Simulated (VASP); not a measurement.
# SrCa3 (Pm-3m) in VASP: further runs, part 2 of 2

VASP 6.6.1. The steps go on from the part before.

### 3 Single point, r2SCAN

The input, POSCAR:

```
SrCa3
1.0
    5.7167660000      0.0000000000      0.0000000000
    0.0000000000      5.7167660000      0.0000000000
    0.0000000000      0.0000000000      5.7167660000
Sr Ca
1 3
Direct
    0.0000000000      0.0000000000      0.0000000000
    0.0000000000      0.5000000000      0.5000000000
    0.5000000000      0.0000000000      0.5000000000
    0.5000000000      0.5000000000      0.0000000000
```

The input, INCAR.step1:

```
SYSTEM = SrCa3
  PREC = Accurate
  ENCUT = 550
  ISMEAR = 0
  SIGMA = 0.15
  LREAL = .FALSE.
  LASPH = .TRUE.
  NELM = 120
  NBANDS = 28
  GGA = PE
  ALGO = Normal
  EDIFF = 1E-5
  LWAVE = .TRUE.
  LCHARG = .FALSE.
  GGA_COMPAT = .FALSE.
```

The input, INCAR.step2:

```
SYSTEM = SrCa3
  PREC = Accurate
  ENCUT = 550
  EDIFF = 1E-6
  ISMEAR = 0
  SIGMA = 0.15
  LREAL = .FALSE.
  LASPH = .TRUE.
  NELM = 120
  ALGO = Normal
  ISIF = 2
  LWAVE = .FALSE.
  LCHARG = .FALSE.
  METAGGA = R2SCAN
  LMIXTAU = .TRUE.
  NBANDS = 28
  ISTART = 1
  GGA_COMPAT = .FALSE.
```

The input, KPOINTS:

```
Automatic mesh
0
G
  4 4 4
  0 0 0
```

Potentials or basis: VASP PAW PBE potentials, release 64 (Sr_sv, Ca_sv).

Run with:

```
cat potpaw_PBE.64/Sr_sv/POTCAR potpaw_PBE.64/Ca_sv/POTCAR > POTCAR
cp INCAR.step1 INCAR
mpirun -np 1 vasp_std > vasp.out
cp INCAR.step2 INCAR
mpirun -np 1 vasp_std > vasp.out
```

OUTCAR:

```text
SYSTEM = SrCa3
   PREC = Accurate
   ENCUT = 550
   EDIFF = 1E-6
   ISMEAR = 0
   LREAL = .FALSE.
   LASPH = .TRUE.
   NELM = 120
   ISIF = 2
   METAGGA = R2SCAN
   ISTART = 1

 ion  position               nearest neighbor table
   1  0.000  0.000  0.000-   2 4.04   3 4.04   4 4.04   2 4.04   3 4.04   2 4.04   4 4.04   2 4.04
                             3 4.04   4 4.04   3 4.04   4 4.04
   2  0.000  0.500  0.500-   1 4.04   1 4.04   1 4.04   1 4.04
   3  0.500  0.000  0.500-   1 4.04   1 4.04   1 4.04   1 4.04
   4  0.500  0.500  0.000-   1 4.04   1 4.04   1 4.04   1 4.04

  LATTYP: Found a simple cubic cell.
 ALAT       =     5.7167660000

  Lattice vectors:

 A1 = (   5.7167660000,   0.0000000000,   0.0000000000)
 A2 = (   0.0000000000,   5.7167660000,   0.0000000000)
 A3 = (   0.0000000000,   0.0000000000,   5.7167660000)

Analysis of symmetry for initial positions (statically):
=====================================================================
 Subroutine PRICEL returns:
 Original cell was already a primitive cell.

 Routine SETGRP: Setting up the symmetry group for a
 simple cubic supercell.

 Subroutine GETGRP returns: Found 48 space group operations
 (whereof 48 operations were pure point group operations)
 out of a pool of 48 trial point group operations.

The static configuration has the point symmetry O_h .

Analysis of symmetry for dynamics (positions and initial velocities):
=====================================================================
 Subroutine PRICEL returns:
 Original cell was already a primitive cell.

 Routine SETGRP: Setting up the symmetry group for a
 simple cubic supercell.

 Subroutine GETGRP returns: Found 48 space group operations
[... 106 lines left out ...]
   EFERMI =   0.00;   METHOD = LEGACY
   ISMEAR =     0;   SIGMA  =   0.15  broadening in eV -4-tet -1-fermi 0-gaus
   EFERMI_NEDOS =   21; number of points for ismear=-14 and -15
   IALGO  =     38    algorithm
   IMIX   =      4    mixing-type and parameters
     AMIX     =   0.40;   BMIX     =  1.00
     AMIX_MAG =   1.60;   BMIX_MAG =  1.00
  volume/ion in A,a.u.               =      46.71       315.20
  Fermi-wavevector in a.u.,A,eV,Ry     =   0.979365  1.850731 13.050097  0.959155
  Thomas-Fermi vector in A             =   2.110212
   LORBIT       =      0    0 simple, 1 ext, 2 COOP (PROOUT), +10 PAW based schemes
   METAGGA = R2SCAN    functional components
   LHFCALC =     F    Hartree Fock is set to
   AEXX    =    0.0000 exact exchange contribution
   IVDW    =     0    specifies the selected vdW correction
   LEPSILON=     F    determine dielectric tensor
   LRPA    =     F    only Hartree local field effects (RPA)
 non-spin polarized calculation
 Gauss-broadening in eV      SIGMA  =   0.15
  energy-cutoff  :      550.00
  volume of cell :      186.83
 maximum number of plane-waves:      5520
 NGX is ok and might be reduce to    48
   NGX = 21   NGY = 21   NGZ = 21

 number of electron      39.9999994 magnetization

 Free energy of the ion-electron system (eV)
  ---------------------------------------------------
  ext. energy  EPLUGINS =         0.00000000
  ---------------------------------------------------
  free energy    TOTEN  =       -36.19278421 eV

  energy without entropy =      -36.13269939  energy(sigma->0) =      -36.16274180

 E-fermi :   1.7023     XC(G=0):  -8.0058

 val. band max:        1.6596754244   @ k =   0.5000   0.2500   0.2500
 cond. band min:       1.7104674158   @ k =   0.2500   0.0000   0.0000
 fundamental gap:      0.0507919914
 Fermi energy:         1.7022752924

 k-point     1 :       0.0000    0.0000    0.0000
  band No.  band energies     occupation
      1     -42.2334      2.00000
      2     -42.2244      2.00000
      3     -42.2244      2.00000
      4     -35.9329      2.00000
      5     -22.3573      2.00000
      6     -22.3573      2.00000
[... 299 lines left out ...]
     27       4.1486      0.00000
     28       4.2633      0.00000

------------------------ aborting loop because EDIFF is reached ----------------------------------------

  FORCE on cell =-STRESS in cart. coord.  units (eV):
  Direction    XX          YY          ZZ          XY          YZ          ZX
  --------------------------------------------------------------------------------------
  -------------------------------------------------------------------------------------
  Total        0.0477040      0.0477040      0.0477040      0.0000000     -0.0000000      0.0000000
  in kB        0.4090853      0.4090853      0.4090853      0.0000000     -0.0000000      0.0000000
  external PRESSURE =       0.4090853 kB  Pullay stress =       0.0000000 kB

 VOLUME and BASIS-vectors are now :
 -----------------------------------------------------------------------------
  energy-cutoff  :      550.00
  volume of cell :      186.83
      direct lattice vectors                 reciprocal lattice vectors
     5.716766000  0.000000000  0.000000000     0.174924074  0.000000000  0.000000000
     0.000000000  5.716766000  0.000000000     0.000000000  0.174924074  0.000000000
     0.000000000  0.000000000  5.716766000     0.000000000  0.000000000  0.174924074

 POSITION                                       TOTAL-FORCE (eV/Angst)
 -----------------------------------------------------------------------------------
      0.00000      0.00000      0.00000         0.000000      0.000000      0.000000
      0.00000      2.85838      2.85838         0.000000      0.000000      0.000000
      2.85838      0.00000      2.85838         0.000000      0.000000      0.000000
      2.85838      2.85838      0.00000         0.000000      0.000000      0.000000
 -----------------------------------------------------------------------------------
    total drift:                                0.000000      0.000000     -0.000000

  FREE ENERGIE OF THE ION-ELECTRON SYSTEM (eV)
  ---------------------------------------------------
  free  energy   TOTEN  =       -36.1927842090 eV

  energy  without entropy=      -36.1326993927  energy(sigma->0) =      -36.16274180
```

It took 3.4 min on 1 thread of Intel Xeon 8481C, shared host; peak memory 0.38 GiB.

What came out:

```
Free energy            : -36.1928 eV
Pressure               : 0.0 GPa
Band gap on the k mesh : zero (bands 20 and 21 overlap by 0.76 eV)
```

Caveat: the PAW data sets were made with another functional, which shifts forces and pressure a little.

The gap in the log of VASP goes by the Fermi energy; the results here count the filled bands.